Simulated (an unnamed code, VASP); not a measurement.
## Hf5Ge3 (P6_3/mcm): VASP beside the unnamed code

Wanted: the spread between two codes on one cell, functional and k mesh. The two relaxations start from unlike cells of this crystal (the structure described is the unnamed code's start), so only their ends are compared.

Program: the unnamed code. Level of theory: plane waves, with VASP 6.6.1 beside it; LDA. Results are calculated unless marked as measured.

## (1) Starting point

Symmetry: P6_3/mcm, No. 193, hexagonal system. Conventional cell: a = 7.942 Å, b = 7.942 Å, c = 5.526 Å, α = 90.00°, β = 90.00°, γ = 120.00°. Nearest to Hf lie 2 Hf at 2.76 Å and 6 Ge at 2.82 Å. Hf has 5 Ge at 2.72 to 2.97 Å nearest. Nearest to Ge lie 9 Hf at 2.72 to 2.97 Å. Farther neighbours are not listed.

## (2) VASP: relaxation of cell and atoms, LDA

The relaxed volume is the usual yardstick between codes: in a stiff, nearly cubic crystal its relative difference is about their pressure difference at one cell divided by the bulk modulus.

Lines of VASP's logs that name or quote its potential files are left out.

INCAR

```
SYSTEM = Hf5Ge3
PREC = Accurate
ENCUT = 500
EDIFF = 1E-07
NELM = 120
ISMEAR = -1
SIGMA = 0.05
LREAL = .FALSE.
ALGO = Normal
GGA = CA
NBANDS = 114
LASPH = .TRUE.
LORBIT = 11
LWAVE = .FALSE.
LCHARG = .FALSE.
ISIF = 3
IBRION = 2
NSW = 80
EDIFFG = -0.005
GGA_COMPAT = .FALSE.
NELMIN = 4
KPAR = 4
```

POSCAR

```
Hf5Ge3
1.0
    7.8428805054      0.0000000000      0.0000000000
   -3.9214402527      6.7921339251      0.0000000000
    0.0000000000      0.0000000000      5.4355848268
Hf Ge
10 6
Direct
    0.3333333576      0.6666667151      0.0000000000
    0.6666666424      0.3333332849      0.5000000905
    0.6666666424      0.3333332849      0.0000000000
    0.3333333576      0.6666667151      0.5000000905
    0.2516501692      0.0000000000      0.2499999548
    0.2516501649      0.2516501607      0.7500000452
    0.0000000043      0.7483498393      0.7500000452
    0.9999999957      0.2516501607      0.2499999548
    0.7483498351      0.7483498393      0.2499999548
    0.7483498308      0.0000000000      0.7500000452
    0.6103778608      0.0000000000      0.2499999548
    0.6103778255      0.6103777902      0.7500000452
    0.0000000353      0.3896222098      0.7500000452
    0.9999999647      0.6103777902      0.2499999548
    0.3896221745      0.3896222098      0.2499999548
    0.3896222651      0.0000000000      0.7500000452
```

KPOINTS

```
Automatic mesh
0
Gamma
6 6 7
0 0 0
```

The projector-augmented-wave data sets are Hf_pv and Ge_d (LDA family, release 64).

The run is started by

```bash
$ mpirun -np 4 vasp_std
```

Numbers of over 12 decimals in the logs are rounded to 6 here.

What it wrote:

```text
[banner, memory and clock lines left out]
running    4 mpi-ranks, on    1 nodes
 distrk:  each k-point on    1 cores,    4 groups
 distr:  one band on    1 cores,    1 groups

 POSCAR found type information on POSCAR HfGe
 POSCAR found :  2 types and      16 ions
 LDA part: xc-table for (Slater(with rela. corr.)+CA(PZ))
 , standard interpolation
 POSCAR, INCAR and KPOINTS ok, starting setup
 FFT: planning ... GRIDC
 FFT: planning ... GRID_SOFT
 FFT: planning ... GRID
 WAVECAR not read
 entering main loop
       N       E                     dE             d eps       ncg     rms          rms(c)
DAV:   1     0.266018187125E+04    0.26602E+04   -0.76316E+04  8882   0.330E+03
DAV:   2     0.403917728799E+03   -0.22563E+04   -0.21165E+04  6384   0.106E+03
DAV:   3    -0.914372962199E+02   -0.49536E+03   -0.47177E+03  6548   0.268E+02
DAV:   4    -0.155006299512E+03   -0.63569E+02   -0.60380E+02  8070   0.909E+01
DAV:   5    -0.157814399034E+03   -0.28081E+01   -0.27646E+01  7736   0.198E+01    0.155E+02
DAV:   6    -0.151528773165E+03    0.62856E+01   -0.17282E+01  8600   0.117E+01    0.918E+01
DAV:   7    -0.151447011881E+03    0.81761E-01   -0.15994E+01  7584   0.106E+01    0.204E+01
DAV:   8    -0.150481045247E+03    0.96597E+00   -0.41092E+00  8126   0.673E+00    0.593E+00
DAV:   9    -0.150416405412E+03    0.64640E-01   -0.10367E+00  7640   0.258E+00    0.337E+00
DAV:  10    -0.150417091682E+03   -0.68627E-03   -0.78555E-02  8464   0.114E+00    0.243E+00
DAV:  11    -0.150412052650E+03    0.50390E-02   -0.23506E-02  9128   0.635E-01    0.135E+00
DAV:  12    -0.150411672734E+03    0.37992E-03   -0.31670E-03  8040   0.191E-01    0.241E-01
DAV:  13    -0.150411677797E+03   -0.50628E-05   -0.36035E-04  8056   0.842E-02    0.106E-01
DAV:  14    -0.150411675381E+03    0.24157E-05   -0.83877E-05  7912   0.293E-02    0.116E-01
DAV:  15    -0.150411669528E+03    0.58530E-05   -0.32750E-05  8168   0.167E-02    0.166E-02
DAV:  16    -0.150411669647E+03   -0.11861E-06   -0.37105E-06  7824   0.655E-03    0.140E-02
DAV:  17    -0.150411669590E+03    0.57287E-07   -0.46027E-07  6288   0.225E-03
   1 F= -.15041167E+03 E0= -.15037643E+03  d E =-.150412E+03
 curvature:   0.00 expect dE= 0.000E+00 dE for cont linesearch  0.000E+00
 trial: gam= 0.00000 g(F)=  0.232E-06 g(S)=  0.515E-04 ort = 0.000E+00 (trialstep = 0.100E+01)
 search vector abs. value=  0.517E-04
 bond charge predicted
       N       E                     dE             d eps       ncg     rms          rms(c)
DAV:   1    -0.150412213795E+03   -0.54415E-03   -0.10782E-02  8016   0.621E-01    0.323E-01
DAV:   2    -0.150411801300E+03    0.41249E-03   -0.95934E-04  8328   0.179E-01    0.857E-02
DAV:   3    -0.150411677561E+03    0.12374E-03   -0.15763E-04  8016   0.601E-02    0.351E-02
DAV:   4    -0.150411646708E+03    0.30853E-04   -0.50858E-05  8240   0.257E-02    0.305E-02
DAV:   5    -0.150411641542E+03    0.51655E-05   -0.10042E-05  7992   0.107E-02    0.252E-02
DAV:   6    -0.150411639494E+03    0.20480E-05   -0.28896E-06  7944   0.600E-03    0.581E-03
DAV:   7    -0.150411639486E+03    0.87712E-08   -0.31054E-07  4912   0.322E-03
   2 F= -.15041164E+03 E0= -.15037641E+03  d E =0.301040E-04
 trial-energy change:    0.000030  1 .order    0.000021   -0.000052    0.000095
 step:   0.2817(harm=  0.3535)  dis= 0.00001  next Energy=  -150.411677 (dE=-0.710E-05)
 bond charge predicted
       N       E                     dE             d eps       ncg     rms          rms(c)
DAV:   1    -0.150411971033E+03   -0.33154E-03   -0.55654E-03  7918   0.447E-01    0.234E-01
DAV:   2    -0.150411758134E+03    0.21290E-03   -0.49538E-04  8294   0.128E-01    0.615E-02
DAV:   3    -0.150411694010E+03    0.64124E-04   -0.80986E-05  7982   0.432E-02    0.251E-02
DAV:   4    -0.150411678112E+03    0.15898E-04   -0.25863E-05  8232   0.184E-02    0.220E-02
DAV:   5    -0.150411675511E+03    0.26003E-05   -0.50164E-06  7952   0.758E-03    0.181E-02
DAV:   6    -0.150411674443E+03    0.10686E-05   -0.14551E-06  6702   0.429E-03    0.402E-03
DAV:   7    -0.150411674440E+03    0.27539E-08   -0.15820E-07  4464   0.231E-03
   3 F= -.15041167E+03 E0= -.15037644E+03  d E =-.485046E-05
 curvature:  -0.17 expect dE=-0.493E-06 dE for cont linesearch -0.430E-06
 trial: gam=-0.16352 g(F)=  0.248E-06 g(S)=  0.258E-05 ort = 0.113E-04 (trialstep = 0.856E+00)
 search vector abs. value=  0.517E-06
 reached required accuracy - stopping structural energy minimisation
```

Hardware: 4 MPI ranks of AMD EPYC 7R43 (Zen 3), shared host.

From OUTCAR (step 2):

```text
ion  position               nearest neighbor table
   1  0.333  0.667  0.000-   4 2.72   4 2.72  16 2.78  11 2.78  15 2.78  13 2.78  12 2.78  14 2.78
                            10 3.28   5 3.28   7 3.28   9 3.28   6 3.28   8 3.28
   2  0.667  0.333  0.500-   3 2.72   3 2.72  16 2.78  12 2.78  13 2.78  11 2.78  14 2.78  15 2.78
                            10 3.28   6 3.28   5 3.28   8 3.28   7 3.28   9 3.28
   3  0.667  0.333  0.000-   2 2.72   2 2.72  16 2.78  11 2.78  12 2.78  14 2.78  15 2.78  13 2.78
                             5 3.28  10 3.28   8 3.28   6 3.28   9 3.28   7 3.28
   4  0.333  0.667  0.500-   1 2.72   1 2.72  16 2.78  13 2.78  12 2.78  11 2.78  15 2.78  14 2.78
                            10 3.28   7 3.28   5 3.28   9 3.28   6 3.28   8 3.28
   5  0.252  0.000  0.250-  14 2.68  15 2.68  11 2.81  16 2.93  16 2.93   3 3.28   1 3.28   2 3.28
                             4 3.28   7 3.36   6 3.36   7 3.36   6 3.36   9 3.42   8 3.42
   6  0.252  0.252  0.750-  13 2.68  16 2.68  12 2.81  15 2.93  15 2.93   2 3.28   3 3.28   4 3.28
                             1 3.28   5 3.36   8 3.36   5 3.36   8 3.36   7 3.42  10 3.42
   7  0.000  0.748  0.750-  12 2.68  16 2.68  13 2.81  14 2.93  14 2.93   4 3.28   1 3.28   2 3.28
                             3 3.28   5 3.36   9 3.36   5 3.36   9 3.36   6 3.42  10 3.42
   8  1.000  0.252  0.250-  11 2.68  15 2.68  14 2.81  13 2.93  13 2.93   3 3.28   2 3.28   1 3.28
                             4 3.28  10 3.36   6 3.36  10 3.36   6 3.36   9 3.42   5 3.42
   9  0.748  0.748  0.250-  11 2.68  14 2.68  15 2.81  12 2.93  12 2.93   1 3.28   4 3.28   3 3.28
                             2 3.28  10 3.36   7 3.36  10 3.36   7 3.36   8 3.42   5 3.42
  10  0.748  0.000  0.750-  13 2.68  12 2.68  16 2.81  11 2.93  11 2.93   4 3.28   1 3.28   2 3.28
                             3 3.28   8 3.36   9 3.36   8 3.36   9 3.36   6 3.42   7 3.42
  11  0.610  0.000  0.250-   8 2.68   9 2.68   1 2.78   3 2.78   4 2.78   2 2.78   5 2.81  10 2.93
                            10 2.93
  12  0.610  0.610  0.750-   7 2.68  10 2.68   2 2.78   3 2.78   4 2.78   1 2.78   6 2.81   9 2.93
                             9 2.93
  13  0.000  0.390  0.750-   6 2.68  10 2.68   4 2.78   1 2.78   2 2.78   3 2.78   7 2.81   8 2.93
                             8 2.93
  14  1.000  0.610  0.250-   9 2.68   5 2.68   3 2.78   1 2.78   2 2.78   4 2.78   8 2.81   7 2.93
                             7 2.93
  15  0.390  0.390  0.250-   8 2.68   5 2.68   1 2.78   3 2.78   4 2.78   2 2.78   9 2.81   6 2.93
                             6 2.93
  16  0.390  0.000  0.750-   7 2.68   6 2.68   2 2.78   4 2.78   3 2.78   1 2.78  10 2.81   5 2.93
                             5 2.93

  LATTYP: Found a hexagonal cell.
 ALAT       =     7.8428805054
 C/A-ratio  =     0.6930597531

 Subroutine GETGRP returns: Found 24 space group operations
 (whereof 12 operations were pure point group operations)

The static configuration has the point symmetry D_3d.
 The point group associated with its full space group is D_6h.

 Found     28 irreducible k-points:

   k-points           NKPTS =     28   k-points in BZ     NKDIM =     28   number of bands    NBANDS=    114

   dimension x,y,z NGX =    60 NGY =   60 NGZ =   40
   dimension x,y,z NGXF=   120 NGYF=  120 NGZF=   80

   ENCUT  =  500.0 eV  36.75 Ry    6.06 a.u.  14.30 14.30  9.91*2*pi/ulx,y,z

   NELECT =     184.0000    total number of electrons

 k-points in reciprocal lattice and weights: Automatic mesh
   0.00000000  0.00000000  0.00000000       0.004
   0.16666667  0.00000000  0.00000000       0.024
   0.33333333  0.00000000  0.00000000       0.024
   0.50000000  0.00000000  0.00000000       0.012
   0.16666667  0.16666667  0.00000000       0.024
   0.33333333  0.16666667  0.00000000       0.048
   0.33333333  0.33333333  0.00000000       0.008
   0.00000000  0.00000000  0.14285714       0.008
   0.16666667  0.00000000  0.14285714       0.048
[...]
0.33333333  0.16666667  0.42857143       0.095
   0.33333333  0.33333333  0.42857143       0.016

 average (electrostatic) potential at core
       1 -35.3143       2 -35.3143       3 -35.3143       4 -35.3143       5 -36.1355
       6 -36.1355       7 -36.1355       8 -36.1355       9 -36.1355      10 -36.1355
      11 -72.9469      12 -72.9469      13 -72.9469      14 -72.9469      15 -72.9469
      16 -72.9469

 E-fermi :   6.4771

 k-point     1 :       0.0000    0.0000    0.0000
  band No.  band energies     occupation
    ...
     88       5.2048      2.00000
     89       5.5480      2.00000
     90       5.6791      2.00000
     91       5.6791      2.00000
     92       5.7462      2.00000
     93       6.6449      0.06735
     94       7.0165      0.00004
     95       7.0165      0.00004
     96       7.0594      0.00002
     97       7.0600      0.00002
    ...

 k-point     2 :       0.1667    0.0000    0.0000
  band No.  band energies     occupation
    ...
     88       5.2402      2.00000
     89       5.2662      2.00000
     90       5.4537      2.00000
     91       5.7101      2.00000
     92       5.7200      2.00000
     93       6.8042      0.00288
     94       6.8584      0.00097
     95       7.0080      0.00005
     96       7.1063      0.00001
     97       7.1277      0.00000
    ...

 k-point     3 :       0.3333    0.0000    0.0000
  band No.  band energies     occupation
    ...
     89       5.4106      2.00000
     90       5.4851      2.00000
     91       5.6394      2.00000
     92       5.9139      1.99997
     93       6.4061      1.61069
     94       6.8375      0.00148
     95       7.0885      0.00001
     96       7.2124      0.00000
     97       7.2913      0.00000
     98       7.5203      0.00000
    ...

  Total       -0.0206001     -0.0206001     -0.0023105      0.0000000      0.0000000     -0.0000000
  in kB       -0.1140075     -0.1140075     -0.0127867      0.0000000      0.0000000     -0.0000000
  external PRESSURE =      -0.0802672 kB  Pullay stress =       0.0000000 kB

  energy-cutoff  :      500.00
  volume of cell :      289.50
      direct lattice vectors                 reciprocal lattice vectors
     7.842303241  0.000000000 -0.000000000     0.127513559  0.073619986  0.000000000
    -3.921151620  6.791633999  0.000000000     0.000000000  0.147239972  0.000000000
    -0.000000000  0.000000000  5.435374913     0.000000000  0.000000000  0.183979949

 POSITION                                       TOTAL-FORCE (eV/Angst)
 -----------------------------------------------------------------------------------
      0.00000      4.52776     -0.00000        -0.000000      0.000000      0.000000
      3.92115      2.26388      2.71769        -0.000000     -0.000000      0.000000
      3.92115      2.26388     -0.00000        -0.000000      0.000000      0.000000
      0.00000      4.52776      2.71769        -0.000000      0.000000      0.000000
      1.97351      0.00000      1.35884        -0.000904     -0.000000     -0.000000
      0.98675      1.70911      4.07653        -0.000452     -0.000783      0.000000
     -2.93440      5.08253      4.07653        -0.000452      0.000783     -0.000000
      6.85555      1.70911      1.35884         0.000452     -0.000783     -0.000000
      2.93440      5.08253      1.35884         0.000452      0.000783      0.000000
      5.86879      0.00000      4.07653         0.000904     -0.000000      0.000000
      4.78678      0.00000      1.35884         0.000199     -0.000000     -0.000000
      2.39339      4.14547      4.07653         0.000100      0.000173      0.000000
     -1.52776      2.64616      4.07653         0.000100     -0.000173     -0.000000
      5.44891      4.14547      1.35884        -0.000100      0.000173     -0.000000
      1.52776      2.64616      1.35884        -0.000100     -0.000173     -0.000000
      3.05553      0.00000      4.07653        -0.000199      0.000000     -0.000000
 -----------------------------------------------------------------------------------
    total drift:                                0.000266     -0.000086     -0.001402

  FREE ENERGIE OF THE ION-ELECTRON SYSTEM (eV)
  ---------------------------------------------------
  free  energy   TOTEN  =      -150.4116744401 eV

  energy  without entropy=     -150.3412043775  energy(sigma->0) =     -150.37643941

 reached required accuracy - stopping structural energy minimisation

 total charge
# of ion       s       p       d       tot
------------------------------------------
    1        0.344   6.486   1.891   8.721
    2        0.344   6.486   1.891   8.721
    3        0.344   6.486   1.891   8.721
    4        0.344   6.486   1.891   8.721
    5        0.311   6.428   1.625   8.365
    6        0.311   6.428   1.625   8.365
    7        0.311   6.428   1.625   8.365
    8        0.311   6.428   1.625   8.365
    9        0.311   6.428   1.625   8.365
   10        0.311   6.428   1.625   8.365
   11        1.121   1.452  10.047  12.619
   12        1.121   1.452  10.047  12.619
   13        1.121   1.452  10.047  12.619
   14        1.121   1.452  10.047  12.619
   15        1.121   1.452  10.047  12.619
   16        1.121   1.452  10.047  12.619
--------------------------------------------------
tot          9.967  73.225  77.596 160.787

[... 3 further parts left out ...]
```

CONTCAR:

```
Hf5Ge3
   1.00000000000000
     7.8423032407118551    0.0000000000000000   -0.0000000000000000
    -3.9211516203559276    6.7916339991781349    0.0000000000000000
    -0.0000000000000000    0.0000000000000000    5.4353749125424535
  Hf              Ge
    10     6
Direct
     0.3333333575999973    0.6666667150999999    0.0000000000000000
     0.6666666424000027    0.3333332849000001    0.5000000905000022
     0.6666666424000027    0.3333332849000001    0.0000000000000000
     0.3333333575999973    0.6666667150999999    0.5000000905000022
     0.2516490628311365    0.0000000000000000    0.2499999548000034
     0.2516490585311380    0.2516490543311412    0.7500000451999966
     0.0000000042999986    0.7483509456688588    0.7500000451999966
     0.9999999957000014    0.2516490543311412    0.2499999548000034
     0.7483509414688621    0.7483509456688588    0.2499999548000034
     0.7483509371688635    0.0000000000000000    0.7500000451999966
     0.6103789489052165    0.0000000000000000    0.2499999548000034
     0.6103789136052189    0.6103788783052142    0.7500000451999966
     0.0000000352999976    0.3896211216947858    0.7500000451999966
     0.9999999647000024    0.6103788783052142    0.2499999548000034
     0.3896210863947811    0.3896211216947858    0.2499999548000034
     0.3896211769947850    0.0000000000000000    0.7500000451999966
```

The run keeps the 24 symmetry operations of its start, so it cannot find a distortion of lower symmetry.

(Part 1 of 2 ends here.)

[Lines on the potential files, build, host, timing and source positions are cut from VASP's logs without a mark.]

[Logs are printed without paths, hosts, clocks, repeated set-up lines and the standing remarks that a program may print on its own settings, such as how far it seeks lower states.]

[Hosts, paths, dates, database ids (printed as entryN), source tags and the programs' standing remarks are cut or masked in the printed files.]

[VASP runs that did not converge can be left out without a line of their own.]
